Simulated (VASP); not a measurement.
# B2Ru: cell size against the level of theory

Aim: relax B2Ru at several levels and hold each cell against experiment. The levels: LDA, PBEsol, r2SCAN, r2SCAN + rVV10, optB88-vdW, optB86b-vdW, r2SCAN + D4 and BLYP + D3(BJ). The start is a cell from a database of measured crystal structures.

Main program and level: VASP 6.6.1; LDA; plane waves and PAW (B, Ru_pv), in the first sound run; inputs show where later runs differ.

Experimental background.

“Possible multigap Type-I superconductivity in the layered Boride RuB2” (2017, arxiv:1709.06954) quotes from earlier work for RuB2, orthorhombic layered, puckered boron honeycomb (polycrystal, earlier reported value): lattice constant a (a, experimental column) 4.6448 Å [Experimental cell used as the starting point for relaxation; its source and temperature …]; lattice constant b (b, experimental column) 2.86515 Å [Experimental cell used as the starting point for relaxation; its source and temperature …]; lattice constant c (c, experimental column) 4.04561 Å [Experimental cell used as the starting point for relaxation; its source and temperature …].

Most raw output is cut from this account.

### 1. Starting point

Before any relaxation, the start is as follows. Symmetry: Pmmn, No. 59, orthorhombic system. The conventional cell has a = 2.865 Å, b = 4.645 Å, c = 4.045 Å, α = 90.00°, β = 90.00°, γ = 90.00°. Nearest to B lie 3 B at 1.77 to 1.90 Å and 4 Ru at 2.16 to 2.25 Å. Nearest to Ru lie 8 B at 2.16 to 2.25 Å. Farther neighbours are not listed.

### 2. Relaxation with LDA

Properties are meant for the cell that this level of theory prefers, so cell and atoms are relaxed first (ISIF = 3) until forces and stress are small; EDIFFG sets the threshold. LDA, the lowest rung, knows the local density alone.

The input, INCAR:

```
SYSTEM = B2Ru
PREC = Accurate
ENCUT = 520
EDIFF = 1E-06
NELM = 100
ISMEAR = -1
SIGMA = 0.05
LREAL = .FALSE.
ALGO = Normal
GGA = CA
NBANDS = 26
LASPH = .TRUE.
LORBIT = 11
LWAVE = .FALSE.
LCHARG = .FALSE.
KPAR = 4
IBRION = 2
NSW = 60
ISIF = 3
EDIFFG = -0.01
```

The input, POSCAR:

```
B2Ru
1.0
    2.8650000000      0.0000000000      0.0000000000
    0.0000000000      4.6450000000      0.0000000000
    0.0000000000      0.0000000000      4.0450000000
B Ru
4 2
Direct
    0.0000000000      0.8090000000      0.3610000000
    0.0000000000      0.1910000000      0.3610000000
    0.5000000000      0.3090000000      0.6390000000
    0.5000000000      0.6910000000      0.6390000000
    0.0000000000      0.0000000000      0.8492000000
    0.5000000000      0.5000000000      0.1508000000
```

The input, KPOINTS:

```
Automatic mesh
0
Gamma
7 4 5
0 0 0
```

Potentials, in the order of the species: B and Ru_pv (PBE family, release 64).

Run with:

```console
$ mpirun -np 4 vasp_std
```

The job ended after 29 s (4 MPI ranks of Intel Xeon 6975P-C (Granite Rapids), shared host; peak memory 0.75 GiB).

The k-mesh is coarse for a metal. The PAW data sets were made with PBE, though LDA sets exist; this is a small mismatch. The run keeps the 8 symmetry operations of its start, so it cannot find a distortion of lower symmetry.

Step by step:

| step | energy less that of the first step (eV) | largest force (eV/Å) | pressure (GPa) | volume (Å³) |
| --- | --- | --- | --- | --- |
| 1 | 0.0000 | 0.4439 | -9.21 | 53.83 |
| 2 | 0.0827 | 1.1623 | 18.27 | 49.91 |
| 3 | -0.0607 | 0.2394 | 0.58 | 52.23 |
| 4 | -0.0607 | 0.2351 | 0.83 | 52.20 |
| 5 | -0.0660 | 0.0610 | -0.04 | 52.23 |
| 6 | -0.0671 | 0.0437 | 0.18 | 52.22 |
| 7 | -0.0678 | 0.0259 | -0.15 | 52.28 |
| 8 | -0.0679 | 0.0167 | -0.38 | 52.32 |
| 9 | -0.0680 | 0.0232 | 0.45 | 52.21 |
| 10 | -0.0681 | 0.0080 | 0.05 | 52.26 |
| 11 | -0.0681 | 0.0081 | 0.11 | 52.25 |
| 12 | -0.0681 | 0.0040 | 0.04 | 52.26 |

| conventional cell, symmetrised | before | after | change |
| --- | --- | --- | --- |
| a (Å) | 2.865 | 2.829 | -1.3 % |
| b (Å) | 4.645 | 4.610 | -0.8 % |
| c (Å) | 4.045 | 4.008 | -0.9 % |
| volume (Å³/atom) | 8.97 | 8.71 | -2.9 % |

The atoms that moved most (Å, as changes of fractional coordinates times the final cell):

| atom | dx | dy | dz | length |
| --- | --- | --- | --- | --- |
| B4 | 0.000 | 0.020 | -0.007 | 0.021 |
| B1 | 0.000 | -0.020 | 0.007 | 0.021 |
| B3 | 0.000 | -0.020 | -0.007 | 0.021 |
| B2 | 0.000 | 0.020 | 0.007 | 0.021 |

Final coordinates:

```xyz
6
Lattice="2.8288 0.0000 0.0000 0.0000 4.6097 0.0000 0.0000 0.0000 4.0077" Properties=species:S:1:pos:R:3 pbc="T T T"
B     0.0000    3.7089    1.4533
B     0.0000    0.9008    1.4533
B     1.4144    1.4040    2.5544
B     1.4144    3.2056    2.5544
Ru    0.0000    0.0000    3.4017
Ru    1.4144    2.3048    0.6060
```

This step gave:

```
electrons                       : 40
bands                           : 26
irreducible k-points            : 36
symmetry operations             : 8
free energy (TOTEN)             : -52.6666 eV
energy at zero smearing         : -52.6630 eV
Fermi energy                    : 10.73 eV
pressure                        : 0.03623 GPa
metallic                        : yes
SCF cycles over all ionic steps : 82
```

It ends with a largest force of 0.004 eV/Å and a pressure of 0.04 GPa. The volume lies -2.9 % from that of the database's start, which holds the thermal and zero-point expansion of its experiment. The conventional cell has a = 2.829, b = 4.610 and c = 4.008 Å.

### 3. Relaxation with PBEsol

This step: PBEsol; plane waves and PAW (B, Ru_pv) (VASP 6.6.1).

PBEsol restores the gradient expansion of exchange and is tuned for the cells of solids.

Edit INCAR of step 2 so:

```diff
@@ -9,3 +9,3 @@
 ALGO = Normal
-GGA = CA
+GGA = PS
 NBANDS = 26
```

POSCAR is that of step 2.

KPOINTS is that of step 2.

Run with:

```console
$ mpirun -np 4 vasp_std
```

Wall time 29 s (4 MPI ranks); peak memory 0.78 GiB.

The PAW data sets were made with PBE, which is usual practice but a small mismatch for other functionals.

Relaxation path:

| step | energy less that of the first step (eV) | largest force (eV/Å) | pressure (GPa) | volume (Å³) |
| --- | --- | --- | --- | --- |
| 1 | 0.0000 | 0.4781 | -4.53 | 53.83 |
| 2 | 0.0038 | 0.6454 | 8.18 | 51.88 |
| 3 | -0.0302 | 0.1893 | 1.36 | 52.87 |
| 4 | -0.0330 | 0.0591 | -0.88 | 53.17 |
| 5 | -0.0344 | 0.0364 | -0.07 | 53.05 |
| 6 | -0.0353 | 0.0202 | -0.04 | 53.05 |
| 7 | -0.0355 | 0.0158 | 0.03 | 53.05 |
| 8 | -0.0355 | 0.0098 | 0.06 | 53.05 |
| 9 | -0.0356 | 0.0070 | -0.11 | 53.08 |

| conventional cell, symmetrised | before | after | change |
| --- | --- | --- | --- |
| a (Å) | 2.865 | 2.846 | -0.7 % |
| b (Å) | 4.645 | 4.632 | -0.3 % |
| c (Å) | 4.045 | 4.027 | -0.5 % |
| volume (Å³/atom) | 8.97 | 8.85 | -1.4 % |

The atoms that moved most (Å, as changes of fractional coordinates times the final cell):

| atom | dx | dy | dz | length |
| --- | --- | --- | --- | --- |
| B4 | 0.000 | 0.022 | -0.005 | 0.023 |
| B3 | 0.000 | -0.022 | -0.005 | 0.023 |
| B2 | 0.000 | 0.022 | 0.005 | 0.023 |
| B1 | 0.000 | -0.022 | 0.005 | 0.023 |

Final coordinates:

```
B Ru
1.0
     2.84581    0.00000    0.00000
     0.00000    4.63218    0.00000
     0.00000    0.00000    4.02652
B Ru
4 2
Cartesian
  0.0000 3.7250 1.4589
  0.0000 0.9072 1.4589
  1.4229 1.4089 2.5676
  1.4229 3.2233 2.5676
  0.0000 0.0000 3.4167
  1.4229 2.3161 0.6099
```

Numbers from this step:

```
free energy (TOTEN)             : -50.4156 eV
energy at zero smearing         : -50.4121 eV
Fermi energy                    : 10.66 eV
pressure                        : -0.1087 GPa
SCF cycles over all ionic steps : 65
```

It ends at 8.846 Å³/atom, -1.4 % from the start, with -0.11 GPa left. The conventional cell has a = 2.846, b = 4.632 and c = 4.027 Å.

### 4. Relaxation with r2SCAN

This step: r2SCAN; plane waves and PAW (B, Ru_pv) (VASP 6.6.1).

r2SCAN adds the kinetic-energy density, costs more than a GGA and is run with LASPH.

Edit INCAR of step 3 so:

```diff
@@ -9,5 +9,5 @@
 ALGO = Normal
-GGA = PS
+METAGGA = R2SCAN
+LASPH = .TRUE.
 NBANDS = 26
-LASPH = .TRUE.
 LORBIT = 11
```

POSCAR is that of step 3.

KPOINTS is that of step 3.

Run with:

```console
$ mpirun -np 4 vasp_std
```

It took 85 s on 4 MPI ranks; peak memory 0.82 GiB.

Relaxation path:

| step | energy less that of the first step (eV) | largest force (eV/Å) | pressure (GPa) | volume (Å³) |
| --- | --- | --- | --- | --- |
| 1 | 0.0000 | 0.4893 | -0.41 | 53.83 |
| 2 | -0.0165 | 0.4377 | 1.80 | 53.65 |
| 3 | -0.0228 | 0.1165 | 0.92 | 53.71 |
| 4 | -0.0238 | 0.0444 | -1.35 | 54.07 |
| 5 | -0.0245 | 0.0382 | -0.46 | 53.93 |
| 6 | -0.0255 | 0.0147 | -0.04 | 53.87 |
| 7 | -0.0256 | 0.0178 | 0.11 | 53.84 |
| 8 | -0.0257 | 0.0035 | -0.07 | 53.88 |

| conventional cell, symmetrised | before | after | change |
| --- | --- | --- | --- |
| a (Å) | 2.865 | 2.866 | +0.0 % |
| b (Å) | 4.645 | 4.652 | +0.1 % |
| c (Å) | 4.045 | 4.042 | -0.1 % |
| volume (Å³/atom) | 8.97 | 8.98 | +0.1 % |

The atoms that moved most (Å, as changes of fractional coordinates times the final cell):

| atom | dx | dy | dz | length |
| --- | --- | --- | --- | --- |
| B1 | 0.000 | -0.022 | 0.006 | 0.022 |
| B4 | 0.000 | 0.022 | -0.006 | 0.022 |
| B2 | 0.000 | 0.022 | 0.006 | 0.022 |
| B3 | 0.000 | -0.022 | -0.006 | 0.022 |
| Ru6 | 0.000 | 0.000 | 0.011 | 0.011 |
| Ru5 | 0.000 | 0.000 | -0.011 | 0.011 |

Final coordinates:

```
B Ru
1.0
     2.86591    0.00000    0.00000
     0.00000    4.65169    0.00000
     0.00000    0.00000    4.04169
B Ru
4 2
Direct
  0.00000 0.80434 0.36250
  0.00000 0.19566 0.36250
  0.50000 0.30434 0.63750
  0.50000 0.69566 0.63750
  0.00000 0.00000 0.84644
  0.50000 0.50000 0.15356
```

It ends at 8.980 Å³/atom, +0.1 % from the start, with -0.07 GPa left. The conventional cell has a = 2.866, b = 4.652 and c = 4.042 Å.

### 5. Relaxation with r2SCAN + rVV10

This step: r2SCAN with rVV10; plane waves and PAW (B, Ru_pv) (VASP 6.6.1).

LUSE_VDW switches on a nonlocal correlation term for dispersion.

Edit INCAR of step 4 so:

```diff
@@ -10,2 +10,6 @@
 METAGGA = R2SCAN
+LUSE_VDW = .TRUE.
+IVDW_NL = 2
+BPARAM = 11.95
+CPARAM = 0.0093
 LASPH = .TRUE.
```

POSCAR is that of step 4.

KPOINTS is that of step 4.

Run with:

```console
$ mpirun -np 4 vasp_std
```

Elapsed: 3.1 min, on 4 MPI ranks; peak memory 1.2 GiB; 13 min of CPU time.

The steps of the relaxation:

| step | energy less that of the first step (eV) | largest force (eV/Å) | pressure (GPa) | volume (Å³) |
| --- | --- | --- | --- | --- |
| 1 | 0.0000 | 0.4542 | -1.50 | 53.83 |
| 2 | -0.0118 | 0.5038 | 3.44 | 53.18 |
| 3 | -0.0221 | 0.1212 | 1.30 | 53.44 |
| 4 | -0.0229 | 0.0347 | -1.52 | 53.88 |
| 5 | -0.0243 | 0.0378 | -0.27 | 53.68 |
| 6 | -0.0252 | 0.0163 | -0.05 | 53.65 |
| 7 | -0.0254 | 0.0157 | 0.09 | 53.63 |
| 8 | -0.0255 | 0.0027 | -0.10 | 53.67 |

| conventional cell, symmetrised | before | after | change |
| --- | --- | --- | --- |
| a (Å) | 2.865 | 2.860 | -0.2 % |
| b (Å) | 4.645 | 4.647 | +0.0 % |
| c (Å) | 4.045 | 4.039 | -0.2 % |
| volume (Å³/atom) | 8.97 | 8.95 | -0.3 % |

The atoms that moved most (Å, as changes of fractional coordinates times the final cell):

| atom | dx | dy | dz | length |
| --- | --- | --- | --- | --- |
| B4 | 0.000 | 0.021 | -0.005 | 0.022 |
| B1 | 0.000 | -0.021 | 0.005 | 0.022 |
| B3 | 0.000 | -0.021 | -0.005 | 0.022 |
| B2 | 0.000 | 0.021 | 0.005 | 0.022 |
| Ru6 | 0.000 | 0.000 | 0.009 | 0.009 |
| Ru5 | 0.000 | 0.000 | -0.009 | 0.009 |

Final coordinates:

```xyz
6
Lattice="2.8599 0.0000 0.0000 0.0000 4.6468 0.0000 0.0000 0.0000 4.0386" Properties=species:S:1:pos:R:3 pbc="T T T"
B     0.0000    3.7380    1.4634
B     0.0000    0.9088    1.4634
B     1.4299    1.4146    2.5752
B     1.4299    3.2322    2.5752
Ru    0.0000    0.0000    3.4203
Ru    1.4299    2.3234    0.6183
```

It ends at 8.945 Å³/atom, -0.3 % from the start, with -0.10 GPa left. The conventional cell has a = 2.860, b = 4.647 and c = 4.039 Å. Against plain r2SCAN, the dispersion term moves a by -0.2 %, b by -0.1 % and c by -0.1 %.

### 6. Relaxation with optB88-vdW

This step: optB88-vdW; plane waves and PAW (B, Ru_pv) (VASP 6.6.1).

optB88-vdW pairs nonlocal correlation with a B88-type exchange refitted to the binding of molecular dimers.

Edit INCAR of step 5 so:

```diff
@@ -9,7 +9,7 @@
 ALGO = Normal
-METAGGA = R2SCAN
+GGA = BO
+AGGAC = 0
 LUSE_VDW = .TRUE.
-IVDW_NL = 2
-BPARAM = 11.95
-CPARAM = 0.0093
+PARAM1 = 0.1833333333
+PARAM2 = 0.22
 LASPH = .TRUE.
```

POSCAR is that of step 5.

KPOINTS is that of step 5.

Run with:

```console
$ mpirun -np 4 vasp_std
```

The job ended after 2.3 min (4 MPI ranks; peak memory 1.5 GiB).

It ends at 9.092 Å³/atom, +1.3 % from the start, with 0.03 GPa left. The conventional cell has a = 2.874, b = 4.672 and c = 4.063 Å.

### 7. Relaxation with optB86b-vdW

This step: optB86b-vdW; plane waves and PAW (B, Ru_pv) (VASP 6.6.1).

optB86b-vdW pairs nonlocal correlation with a less repulsive exchange of B86b form.

Edit INCAR of step 6 so:

```diff
@@ -9,7 +9,7 @@
 ALGO = Normal
-GGA = BO
+GGA = MK
 AGGAC = 0
 LUSE_VDW = .TRUE.
-PARAM1 = 0.1833333333
-PARAM2 = 0.22
+PARAM1 = 0.1234
+PARAM2 = 1
 LASPH = .TRUE.
```

POSCAR is that of step 6.

KPOINTS is that of step 6.

Run with:

```console
$ mpirun -np 4 vasp_std
```

Elapsed: 2.6 min, on 4 MPI ranks; peak memory 1.5 GiB.

It ends at 8.989 Å³/atom, +0.2 % from the start, with -0.02 GPa left. The conventional cell has a = 2.859, b = 4.657 and c = 4.050 Å.

### 8. Relaxation with r2SCAN + D4

This step: r2SCAN with D4; plane waves and PAW (B, Ru_pv) (VASP 6.6.1).

A dispersion term adds the long-range attraction that semilocal functionals lack. D4 lets the coefficients depend on atomic charges too.

Edit INCAR of step 7 so:

```diff
@@ -9,7 +9,8 @@
 ALGO = Normal
-GGA = MK
-AGGAC = 0
-LUSE_VDW = .TRUE.
-PARAM1 = 0.1234
-PARAM2 = 1
+METAGGA = R2SCAN
+IVDW = 13
+VDW_S6 = 1
+VDW_S8 = 0.6018749
+VDW_A1 = 0.51559235
+VDW_A2 = 5.77342911
 LASPH = .TRUE.
```

POSCAR is that of step 7.

KPOINTS is that of step 7.

Run with:

```console
$ mpirun -np 4 vasp_std
```

The job ended after 1.9 min (4 MPI ranks; peak memory 0.79 GiB; 6.5 min of CPU time).

Dispersion corrections of this kind ignore metallic screening and tend to overbind metals.

It ends at 8.909 Å³/atom, -0.7 % from the start, with -0.07 GPa left. The conventional cell has a = 2.857, b = 4.640 and c = 4.032 Å. Against plain r2SCAN, the dispersion term moves a by -0.3 %, b by -0.2 % and c by -0.2 %.

### 9. Relaxation with BLYP + D3(BJ)

This step: BLYP with D3(BJ); plane waves and PAW (B, Ru_pv) (VASP 6.6.1).

BLYP comes from molecular chemistry and underbinds dense solids. D3 with Becke-Johnson damping keeps a finite attraction at short range.

The input, INCAR:

```
SYSTEM = B2Ru
PREC = Accurate
ENCUT = 520
EDIFF = 1E-06
NELM = 100
ISMEAR = -1
SIGMA = 0.05
LREAL = .FALSE.
ALGO = Normal
GGA = B5
ALDAX = 1
AGGAX = 1
AGGAC = 1
ALDAC = 0
IVDW = 12
VDW_S6 = 1
VDW_S8 = 2.6996
VDW_A1 = 0.4298
VDW_A2 = 4.2359
NBANDS = 26
LASPH = .TRUE.
LORBIT = 11
LWAVE = .FALSE.
LCHARG = .FALSE.
KPAR = 4
IBRION = 2
NSW = 60
ISIF = 3
EDIFFG = -0.01
```

POSCAR is that of step 8.

KPOINTS is that of step 8.

Run with:

```console
$ mpirun -np 4 vasp_std
```

Run time: 55 s. Hardware: 4 MPI ranks; peak memory 0.84 GiB; 3.6 min of CPU time.

It ends at 8.907 Å³/atom, -0.7 % from the start, with 0.07 GPa left. The conventional cell has a = 2.850, b = 4.638 and c = 4.044 Å.

### 10. The cells as a table

This step: relaxed cells at several levels; plane waves and PAW (VASP 6.6.1).

No new run; the numbers come from the runs before.

Lengths are those of the conventional cell; cost is the wall time of each run, as given at its step, times its ranks, without the set-up around it. Results by level, by row:

| level | volume (Å³/atom) | change from the start (%) | a (Å) | b (Å) | c (Å) | cost (core minutes) |
| --- | --- | --- | --- | --- | --- | --- |
| LDA | 8.71 | -2.9 | 2.829 | 4.61 | 4.008 | 1.93 |
| PBEsol | 8.85 | -1.4 | 2.846 | 4.632 | 4.027 | 1.93 |
| r2SCAN | 8.98 | 0.1 | 2.866 | 4.652 | 4.042 | 5.67 |
| r2SCAN + rVV10 | 8.95 | -0.3 | 2.86 | 4.647 | 4.039 | 12.6 |
| optB88-vdW | 9.09 | 1.3 | 2.874 | 4.672 | 4.063 | 9.27 |
| optB86b-vdW | 8.99 | 0.2 | 2.859 | 4.657 | 4.05 | 10.3 |
| r2SCAN + D4 | 8.91 | -0.7 | 2.857 | 4.64 | 4.032 | 7.73 |
| BLYP + D3(BJ) | 8.91 | -0.7 | 2.85 | 4.638 | 4.044 | 3.67 |

### 11. Summary of results

| Item | Value |
| --- | --- |
| volume, LDA | 8.710 Å³/atom |
| volume, PBEsol | 8.846 Å³/atom |
| volume, r2SCAN | 8.980 Å³/atom |
| volume, r2SCAN + rVV10 | 8.945 Å³/atom |
| volume, optB88-vdW | 9.092 Å³/atom |
| volume, optB86b-vdW | 8.989 Å³/atom |
| volume, r2SCAN + D4 | 8.909 Å³/atom |
| volume, BLYP + D3(BJ) | 8.907 Å³/atom |

**Reading.** For B2Ru the levels give volumes between 8.710 Å³/atom (LDA) and 9.092 Å³/atom (optB88-vdW), a spread of 4.4 %, while the cost of the finished runs spans a factor of 6.5. Within 1 % of experiment on every length: PBEsol, r2SCAN, r2SCAN + rVV10, optB88-vdW, optB86b-vdW, r2SCAN + D4 and BLYP + D3(BJ). The nearest, r2SCAN, took 2.9 times the core time of PBEsol and lowers the largest miss from 0.68 to 0.15 %. Thermal and zero-point expansion, often some tenths of a per cent in length, bear on this order: with the measured lengths lowered by an assumed 0.4 % the nearest becomes PBEsol. The costs hold the number of ionic steps as well as the price of the functional. The closing table has room for seven levels; r2SCAN + D4 stands in the table of levels alone. Adding rVV10 to r2SCAN changes the volume by -0.4 % (a by -0.2 %, b by -0.1 % and c by -0.1 %). Adding D4 to r2SCAN changes the volume by -0.8 % (a by -0.3 %, b by -0.2 % and c by -0.2 %). Pairwise corrections of the D and TS kind ignore the screening in a metal, so they may overbind here. Within 0.02 Å all end in space group Pmmn; the runs can't lower the symmetry of the start. The k-sampling is coarse for a metal, so the Fermi level, pressures and the shape of the cell carry errors. Each is a single relaxation on the plane waves of the start cell, so larger changes of volume carry a basis-set error that was not tested here.

Calculation against experiment:

```
                                                       quantity  measured             LDA          PBEsol          r2SCAN  r2SCAN + rVV10      optB88-vdW     optB86b-vdW   BLYP + D3(BJ)
lattice constant a (our axis b, matched by order of length) (Å)    4.6448  4.610 (-0.8 %)  4.632 (-0.3 %)  4.652 (+0.1 %)  4.647 (+0.0 %)  4.672 (+0.6 %)  4.657 (+0.3 %)  4.638 (-0.1 %)
lattice constant b (our axis a, matched by order of length) (Å)   2.86515  2.829 (-1.3 %)  2.846 (-0.7 %)  2.866 (+0.0 %)  2.860 (-0.2 %)  2.874 (+0.3 %)  2.859 (-0.2 %)  2.850 (-0.5 %)
                                         lattice constant c (Å)   4.04561  4.008 (-0.9 %)  4.027 (-0.5 %)  4.042 (-0.1 %)  4.039 (-0.2 %)  4.063 (+0.4 %)  4.050 (+0.1 %)  4.044 (-0.0 %)
```

Measured values from arxiv:1709.06954 (2017).

How well it matches: For the lattice constant a, of the levels listed nearest comes r2SCAN + rVV10 (+0.0 %, good agreement) and farthest LDA (-0.8 %, fair agreement). For the lattice constant b, of the levels listed nearest comes r2SCAN (+0.0 %, good agreement) and farthest LDA (-1.3 %, fair agreement). For the lattice constant c, of the levels listed nearest comes BLYP + D3(BJ) (-0.0 %, good agreement) and farthest LDA (-0.9 %, fair agreement). The grades are ours: good and fair within 0.7 and 1.5 % for the lattice constant a, 0.7 and 1.5 % for the lattice constant b and 0.8 and 2 % for the lattice constant c. Zero-point motion and thermal expansion are not in the computed lattice constants.

[Lines on the potential files, build, host, timing and source positions are cut from VASP's logs without a mark.]

[Logs are printed without paths, hosts, clocks, repeated set-up lines and the standing remarks that a program may print on its own settings, such as how far it seeks lower states.]

[Hosts, paths, dates, database ids (printed as entryN), source tags and the programs' standing remarks are cut or masked in the printed files.]

[A measured line is paired with the nearest computed mode of its activity, which favours agreement.]

[In band tables of VASP the shares of atoms and orbitals are scaled to a sum of 1 inside the atoms' spheres.]
